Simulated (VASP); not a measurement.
# La3Ag (Pm-3m) in VASP: notebook

Runs on La3Ag. Level: r2SCAN. Tasks: single point, relaxation of volume and atoms at fixed shape.

Program: VASP 6.6.1. These are calculated values, not measurements. Logs are shortened: lines on timing, memory, paths and dates and some standing lists are left out, and cuts for length are marked.

## (1) The cell of the first run

The structure is cubic, space group Pm-3m (No. 221). The conventional cell has a = 5.006 Å, b = 5.006 Å, c = 5.006 Å, α = 90.00°, β = 90.00°, γ = 90.00°. Within 4.7 Å of La (site symmetry 4/mmm) lie 8 La at 3.54 Å and 4 Ag at 3.54 Å. Within 4.7 Å of Ag (site symmetry m-3m) lie 12 La at 3.54 Å.

## (2) Single point, r2SCAN

POSCAR

```
La3Ag
1.0
    5.0064532439      0.0000000000      0.0000000000
    0.0000000000      5.0064532439      0.0000000000
    0.0000000000      0.0000000000      5.0064532439
La Ag
3 1
Direct
    0.0000000000      0.5000000000      0.5000000000
    0.5000000000      0.0000000000      0.5000000000
    0.5000000000      0.5000000000      0.0000000000
    0.0000000000      0.0000000000      0.0000000000
```

INCAR.step1

```
SYSTEM = La3Ag
PREC = Accurate
ENCUT = 520
ISMEAR = -1
SIGMA = 0.15
LREAL = .False.
LASPH = .True.
NELM = 80
NBANDS = 30
GGA = PE
ALGO = Normal
EDIFF = 1E-4
LWAVE = .True.
LCHARG = .False.
```

INCAR.step2

```
SYSTEM = La3Ag
PREC = Accurate
ENCUT = 520
EDIFF = 1E-6
ISMEAR = -1
SIGMA = 0.15
LREAL = .False.
LASPH = .True.
NELM = 80
ALGO = Normal
ISIF = 2
LWAVE = .False.
LCHARG = .False.
METAGGA = R2SCAN
LMIXTAU = .True.
NBANDS = 30
ISTART = 1
```

KPOINTS

```
regular mesh
0
Gamma
  5 5 5
  0 0 0
```

Potentials or basis: VASP PAW PBE potentials, release 64 (La, Ag).

Started as:

```bash
$ cat potpaw_PBE.64/La/POTCAR potpaw_PBE.64/Ag/POTCAR > POTCAR
$ cp INCAR.step1 INCAR
$ mpirun -np 1 vasp_std > vasp.out
$ cp INCAR.step2 INCAR
$ mpirun -np 1 vasp_std > vasp.out
```

OUTCAR:

```text
SYSTEM = La3Ag
   PREC = Accurate
   ENCUT = 520
   EDIFF = 1E-6
   ISMEAR = -1
   LREAL = .False.
   LASPH = .True.
   NELM = 80
   ISIF = 2
   METAGGA = R2SCAN
   ISTART = 1

 ion  position               nearest neighbor table
   1  0.000  0.500  0.500-   2 3.54   3 3.54   4 3.54   3 3.54   4 3.54   2 3.54   4 3.54   4 3.54
                             2 3.54   3 3.54   3 3.54   2 3.54
   2  0.500  0.000  0.500-   1 3.54   3 3.54   4 3.54   3 3.54   4 3.54   1 3.54   3 3.54   3 3.54
                             1 3.54   4 3.54   4 3.54   1 3.54
   3  0.500  0.500  0.000-   1 3.54   2 3.54   4 3.54   1 3.54   2 3.54   2 3.54   4 3.54   2 3.54
                             1 3.54   4 3.54   1 3.54   4 3.54
   4  0.000  0.000  0.000-   1 3.54   2 3.54   3 3.54   1 3.54   2 3.54   1 3.54   3 3.54   1 3.54
                             2 3.54   3 3.54   2 3.54   3 3.54

  LATTYP: Found a simple cubic cell.
 ALAT       =     5.0064532439

  Lattice vectors:

 A1 = (   5.0064532439,   0.0000000000,   0.0000000000)
 A2 = (   0.0000000000,   5.0064532439,   0.0000000000)
 A3 = (   0.0000000000,   0.0000000000,   5.0064532439)

Analysis of symmetry for initial positions (statically):
=====================================================================
 Subroutine PRICEL returns:
 Original cell was already a primitive cell.

 Routine SETGRP: Setting up the symmetry group for a
 simple cubic supercell.

 Subroutine GETGRP returns: Found 48 space group operations
 (whereof 48 operations were pure point group operations)
 out of a pool of 48 trial point group operations.

The static configuration has the point symmetry O_h .

Analysis of symmetry for dynamics (positions and initial velocities):
=====================================================================
 Subroutine PRICEL returns:
 Original cell was already a primitive cell.

 Routine SETGRP: Setting up the symmetry group for a
 simple cubic supercell.

 Subroutine GETGRP returns: Found 48 space group operations
 (whereof 48 operations were pure point group operations)
 out of a pool of 48 trial point group operations.

The dynamic configuration has the point symmetry O_h .

 Subroutine INISYM returns: Found 48 space group operations
 (whereof 48 operations are pure point group operations),
 and found     1 'primitive' translations

----------------------------------------------------------------------------------------

                                     Primitive cell

  volume of cell :     125.4846

  direct lattice vectors                    reciprocal lattice vectors
     5.006453244  0.000000000  0.000000000     0.199742203  0.000000000  0.000000000
     0.000000000  5.006453244  0.000000000     0.000000000  0.199742203  0.000000000
     0.000000000  0.000000000  5.006453244     0.000000000  0.000000000  0.199742203

  length of vectors
     5.006453244  5.006453244  5.006453244     0.199742203  0.199742203  0.199742203

  position of ions in fractional coordinates (direct lattice)
     0.000000000  0.500000000  0.500000000
     0.500000000  0.000000000  0.500000000
     0.500000000  0.500000000  0.000000000
     0.000000000  0.000000000  0.000000000

  ion indices of the primitive-cell ions
   primitive index   ion index
                 1           1
                 2           2
                 3           3
                 4           4

----------------------------------------------------------------------------------------

 KPOINTS: regular mesh

Automatic generation of k-mesh.
 Grid dimensions read from file:
 generate k-points for:    5    5    5

 Generating k-lattice:

  Cartesian coordinates                     Fractional coordinates (reciprocal lattice)
     0.039948441  0.000000000  0.000000000     0.200000000  0.000000000  0.000000000
     0.000000000  0.039948441  0.000000000     0.000000000  0.200000000  0.000000000
     0.000000000  0.000000000  0.039948441     0.000000000  0.000000000  0.200000000

  Length of vectors
     0.039948441  0.039948441  0.039948441

  Shift w.r.t. Gamma in fractional coordinates (k-lattice)
     0.000000000  0.000000000  0.000000000

 Subroutine IBZKPT returns following result:
 ===========================================

 Found     10 irreducible k-points:

 Following reciprocal coordinates:
            Coordinates               Weight
  0.000000  0.000000  0.000000      1.000000
  0.200000  0.000000  0.000000      6.000000
  0.400000  0.000000  0.000000      6.000000
  0.200000  0.200000  0.000000     12.000000
  0.400000  0.200000  0.000000     24.000000
  0.400000  0.400000  0.000000     12.000000
  0.200000  0.200000  0.200000      8.000000
  0.400000  0.200000  0.200000     24.000000
  0.400000  0.400000  0.200000     24.000000
  0.400000  0.400000  0.400000      8.000000
   k-points           NKPTS =     10   k-points in BZ     NKDIM =     10   number of bands    NBANDS=     30
   number of dos      NEDOS =    301   number of ions     NIONS =      4
   total plane-waves  NPLWV =  64000
   dimension x,y,z NGX =    40 NGY =   40 NGZ =   40
   dimension x,y,z NGXF=    80 NGYF=   80 NGZF=   80
   ions per type =               3   1
   NGX,Y,Z   is equivalent  to a cutoff of  13.28, 13.28, 13.28 a.u.
   NGXF,Y,Z  is equivalent  to a cutoff of  26.57, 26.57, 26.57 a.u.
 SYSTEM =  La3Ag
   PREC   = accura    normal or accurate (medium, high low for compatibility)
   ISTART =      1    job   : 0-new  1-cont  2-samecut
   ICHARG =      0    charge: 1-file 2-atom 10-const
   ISPIN  =      1    spin polarized calculation?
   LNONCOLLINEAR =      F non collinear calculations
   LSORBIT =      F    spin-orbit coupling
   LASPH  =      T    aspherical Exc in radial PAW
   ENCUT  =  520.0 eV  38.22 Ry    6.18 a.u.   9.31  9.31  9.31*2*pi/ulx,y,z
   NELM   =     80;   NELMIN=  2; NELMDL=  0     # of ELM steps
   EDIFF  = 0.1E-05   stopping-criterion for ELM
   LREAL  =      F    real-space projection
   EDIFFG = 0.1E-04   stopping-criterion for IOM
   NSW    =      0    number of steps for IOM
   IBRION =     -1    ionic relax: 0-MD 1-quasi-New 2-CG
   NFREE  =      0    steps in history (QN), initial steepest desc. (CG)
   ISIF   =      2    stress and relaxation
   ISYM   =      2    0-nonsym 1-usesym 2-fastsym
   POTIM  = 0.5000    time-step for ionic-motion
   TEBEG  =    0.0;   TEEND  =   0.0 temperature during run
   PSTRESS=    0.0 pullay stress
   NELECT =      44.0000    total number of electrons
   NUPDOWN=      -1.0000    fix difference up-down
   EMIN   =  10.00;   EMAX   =-10.00  energy-range for DOS
   EFERMI =   0.00;   METHOD = LEGACY
   ISMEAR =    -1;   SIGMA  =   0.15  broadening in eV -4-tet -1-fermi 0-gaus
   EFERMI_NEDOS =   21; number of points for ismear=-14 and -15
   IALGO  =     38    algorithm
   IMIX   =      4    mixing-type and parameters
     AMIX     =   0.40;   BMIX     =  1.00
     AMIX_MAG =   1.60;   BMIX_MAG =  1.00
  volume/ion in A,a.u.               =      31.37       211.70
  Fermi-wavevector in a.u.,A,eV,Ry     =   1.154416  2.181529 18.132152  1.332676
  Thomas-Fermi vector in A             =   2.291052
   LORBIT       =      0    0 simple, 1 ext, 2 COOP (PROOUT), +10 PAW based schemes
   METAGGA = R2SCAN    functional components
   LHFCALC =     F    Hartree Fock is set to
   AEXX    =    0.0000 exact exchange contribution
   IVDW    =     0    specifies the selected vdW correction
   LEPSILON=     F    determine dielectric tensor
   LRPA    =     F    only Hartree local field effects (RPA)
 non-spin polarized calculation
  energy-cutoff  :      520.00
  volume of cell :      125.48
 maximum number of plane-waves:      3407
 NGX is ok and might be reduce to    40
   NGX = 19   NGY = 19   NGZ = 19

 number of electron      43.9999998 magnetization

 Free energy of the ion-electron system (eV)
  ---------------------------------------------------
  ext. energy  EPLUGINS =         0.00000000
  ---------------------------------------------------
  free energy    TOTEN  =      -110.75997759 eV

  energy without entropy =     -110.34671236  energy(sigma->0) =     -110.55334497

 E-fermi :   8.1796     XC(G=0): -10.6960

 val. band max:        8.1569944511   @ k =   0.2000   0.2000   0.0000
 cond. band min:       8.2713790772   @ k =   0.2000   0.2000   0.2000
 fundamental gap:      0.1143846261
 Fermi energy:         8.1796347233

 k-point     1 :       0.0000    0.0000    0.0000
  band No.  band energies     occupation
      1     -25.9489      2.00000
      2     -25.5586      2.00000
      3     -25.5586      2.00000
      4      -9.8244      2.00000
      5      -9.8244      2.00000
      6      -9.8244      2.00000
[... 22 lines left out ...]
     29      10.3239      0.00000
     30      10.3239      0.00000

 k-point     2 :       0.2000    0.0000    0.0000
  band No.  band energies     occupation
      1     -25.9170      2.00000
      2     -25.5921      2.00000
      3     -25.5580      2.00000
      4      -9.7530      2.00000
      5      -9.7530      2.00000
      6      -9.7140      2.00000
[... 22 lines left out ...]
     29      10.1665      0.00000
     30      10.3295      0.00000

 k-point     3 :       0.4000    0.0000    0.0000
  band No.  band energies     occupation
      1     -25.8423      2.00000
      2     -25.6695      2.00000
      3     -25.5570      2.00000
      4      -9.6008      2.00000
      5      -9.6008      2.00000
      6      -9.4029      2.00000
[... 22 lines left out ...]
     29       9.8924      0.00002
     30      10.1972      0.00000

 k-point     4 :       0.2000    0.2000    0.0000
  band No.  band energies     occupation
      1     -25.8874      2.00000
      2     -25.6041      2.00000
      3     -25.5760      2.00000
      4      -9.8139      2.00000
      5      -9.6786      2.00000
      6      -9.5084      2.00000
[... 22 lines left out ...]
     29      10.1431      0.00000
     30      10.1795      0.00000

 k-point     5 :       0.4000    0.2000    0.0000
  band No.  band energies     occupation
      1     -25.8168      2.00000
      2     -25.6693      2.00000
      3     -25.5819      2.00000
      4      -9.7191      2.00000
      5      -9.5157      2.00000
      6      -9.3861      2.00000
[... 22 lines left out ...]
     29      10.0989      0.00001
     30      10.2144      0.00000

 k-point     6 :       0.4000    0.4000    0.0000
  band No.  band energies     occupation
      1     -25.7533      2.00000
      2     -25.6762      2.00000
      3     -25.6373      2.00000
      4      -9.7848      2.00000
      5      -9.6244      2.00000
      6      -9.3041      2.00000
[... 22 lines left out ...]
     29      10.1329      0.00000
     30      10.2158      0.00000

 k-point     7 :       0.2000    0.2000    0.2000
  band No.  band energies     occupation
      1     -25.8603      2.00000
      2     -25.6034      2.00000
      3     -25.6034      2.00000
      4      -9.9214      2.00000
      5      -9.4735      2.00000
      6      -9.4735      2.00000
[... 22 lines left out ...]
     29      10.1522      0.00000
     30      10.1531      0.00000

 k-point     8 :       0.4000    0.2000    0.2000
  band No.  band energies     occupation
      1     -25.7953      2.00000
      2     -25.6690      2.00000
      3     -25.6023      2.00000
      4      -9.9129      2.00000
      5      -9.4411      2.00000
      6      -9.4001      2.00000
[... 22 lines left out ...]
     29      10.1972      0.00000
     30      10.2031      0.00000

 k-point     9 :       0.4000    0.4000    0.2000
  band No.  band energies     occupation
      1     -25.7415      2.00000
      2     -25.6754      2.00000
      3     -25.6474      2.00000
      4     -10.0441      2.00000
      5      -9.6343      2.00000
      6      -9.4078      2.00000
[... 22 lines left out ...]
     29      10.1176      0.00000
     30      10.2082      0.00000

 k-point    10 :       0.4000    0.4000    0.4000
  band No.  band energies     occupation
      1     -25.7119      2.00000
      2     -25.6741      2.00000
      3     -25.6741      2.00000
      4     -10.2866      2.00000
      5      -9.6355      2.00000
      6      -9.6198      2.00000
[... 22 lines left out ...]
     29       9.9895      0.00001
     30      10.2251      0.00000

------------------------ aborting loop because EDIFF is reached ----------------------------------------

  FORCE on cell =-STRESS in cart. coord.  units (eV):
  Direction    XX          YY          ZZ          XY          YZ          ZX
  --------------------------------------------------------------------------------------
  -------------------------------------------------------------------------------------
  Total       -0.0034693     -0.0034693     -0.0034693      0.0000000      0.0000000      0.0000000
  in kB       -0.0442953     -0.0442953     -0.0442953      0.0000000      0.0000000      0.0000000
  external PRESSURE =      -0.0442953 kB  Pullay stress =       0.0000000 kB

 VOLUME and BASIS-vectors are now :
 -----------------------------------------------------------------------------
  energy-cutoff  :      520.00
  volume of cell :      125.48
      direct lattice vectors                 reciprocal lattice vectors
     5.006453244  0.000000000  0.000000000     0.199742203  0.000000000  0.000000000
     0.000000000  5.006453244  0.000000000     0.000000000  0.199742203  0.000000000
     0.000000000  0.000000000  5.006453244     0.000000000  0.000000000  0.199742203

 POSITION                                       TOTAL-FORCE (eV/Angst)
 -----------------------------------------------------------------------------------
      0.00000      2.50323      2.50323         0.000000      0.000000      0.000000
      2.50323      0.00000      2.50323         0.000000      0.000000      0.000000
      2.50323      2.50323      0.00000         0.000000      0.000000      0.000000
      0.00000      0.00000      0.00000         0.000000      0.000000      0.000000
 -----------------------------------------------------------------------------------
    total drift:                                0.000000      0.000000     -0.000000

  FREE ENERGIE OF THE ION-ELECTRON SYSTEM (eV)
  ---------------------------------------------------
  free  energy   TOTEN  =      -110.7599775886 eV

  energy  without entropy=     -110.3467123560  energy(sigma->0) =     -110.55334497
```

It took 3.1 min on 1 thread of Intel Xeon Platinum 8259CL at 2.50GHz (Skylake/Cascade Lake), shared host; peak memory 0.28 GiB.

Results:

- Free energy: -110.7600 eV
- Pressure: 0.0 GPa
- Band gap on the k mesh: zero (bands 22 and 23 overlap by 0.93 eV)

Caveat: the PAW data sets were made with another functional, which shifts forces and pressure a little; spin-orbit coupling is left out, which moves the levels of the heavy elements.

## (3) Relaxation of volume and atoms at fixed shape, r2SCAN

This run uses another cell than the first one, of 31.62 Å³/atom.

POSCAR

```
La3Ag
1.0
    5.0195020000      0.0000000000      0.0000000000
    0.0000000000      5.0195020000      0.0000000000
    0.0000000000      0.0000000000      5.0195020000
La Ag
3 1
Direct
    0.0000000000      0.5000000000      0.5000000000
    0.5000000000      0.0000000000      0.5000000000
    0.5000000000      0.5000000000      0.0000000000
    0.0000000000      0.0000000000      0.0000000000
```

INCAR.step1

```
SYSTEM = La3Ag
  PREC = Accurate
  ENCUT = 600
  ISMEAR = -1
  SIGMA = 0.15
  LREAL = .False.
  LASPH = .True.
  NELM = 60
  GGA = PE
  ALGO = Normal
  EDIFF = 1E-4
  LWAVE = .True.
  LCHARG = .False.
```

INCAR.step2

```
SYSTEM = La3Ag
  PREC = Accurate
  ENCUT = 600
  EDIFF = 1E-7
  ISMEAR = -1
  SIGMA = 0.15
  LREAL = .False.
  LASPH = .True.
  NELM = 60
  ALGO = Normal
  ISIF = 8
  LWAVE = .False.
  LCHARG = .False.
  METAGGA = R2SCAN
  LMIXTAU = .True.
  IBRION = 2
  NSW = 80
  EDIFFG = -0.01
  ISTART = 1
```

KPOINTS is that of step 2.

Potentials or basis: VASP PAW PBE potentials, release 64 (La, Ag).

Started as:

```bash
$ cat potpaw_PBE.64/La/POTCAR potpaw_PBE.64/Ag/POTCAR > POTCAR
$ cp INCAR.step1 INCAR
$ mpirun -np 1 vasp_std > vasp.out
$ cp INCAR.step2 INCAR
$ mpirun -np 1 vasp_std > vasp.out
```

It took 6.7 min on 1 thread of Intel Xeon Platinum 8259CL at 2.50GHz (Skylake/Cascade Lake), shared host; peak memory 0.3 GiB.

It converged, with:

| Item | Value |
| --- | --- |
| Free energy | -110.7613 eV |
| Relaxed volume | 31.37 Å³/atom |
| Relaxed cell | a = 5.006 Å, b = 5.006 Å, c = 5.006 Å, α = 90.00°, β = 90.00°, γ = 90.00° |
| Space group after relaxing (to 0.1 Å) | Pm-3m (No. 221) |
| Energy gained by relaxing | 0.2 meV/atom |
| Ionic steps | 2 |
| Pressure after relaxing | 0.0 GPa |
| Band gap on the k mesh | zero (bands 22 and 23 overlap by 0.93 eV) |

Step by step:
```
step  energy change (eV)  largest force (eV/Å)  pressure (GPa)  volume (Å³)
   1              0.0000                0.0000           -0.27       126.47
   2             -0.0008                0.0000            0.00       125.48
```

Final structure:
```xyz
4
Lattice="5.0064 0.0000 0.0000 0.0000 5.0064 0.0000 0.0000 0.0000 5.0064" Properties=species:S:1:pos:R:3 pbc="T T T"
La    0.0000    2.5032    2.5032
La    2.5032    0.0000    2.5032
La    2.5032    2.5032    0.0000
Ag    0.0000    0.0000    0.0000
```

Levels at points of the mesh, in eV from the Fermi level:
```
           k point  band 18  band 19  band 20  band 21  band 22  band 23  band 24  band 25  band 26
(0.00, 0.00, 0.00)    -4.38    -2.91    -0.64    -0.64    -0.64    -0.19    -0.19     1.69     1.73
```

Caveat: the PAW data sets were made with another functional, which shifts forces and pressure a little; spin-orbit coupling is left out, which moves the levels of the heavy elements.
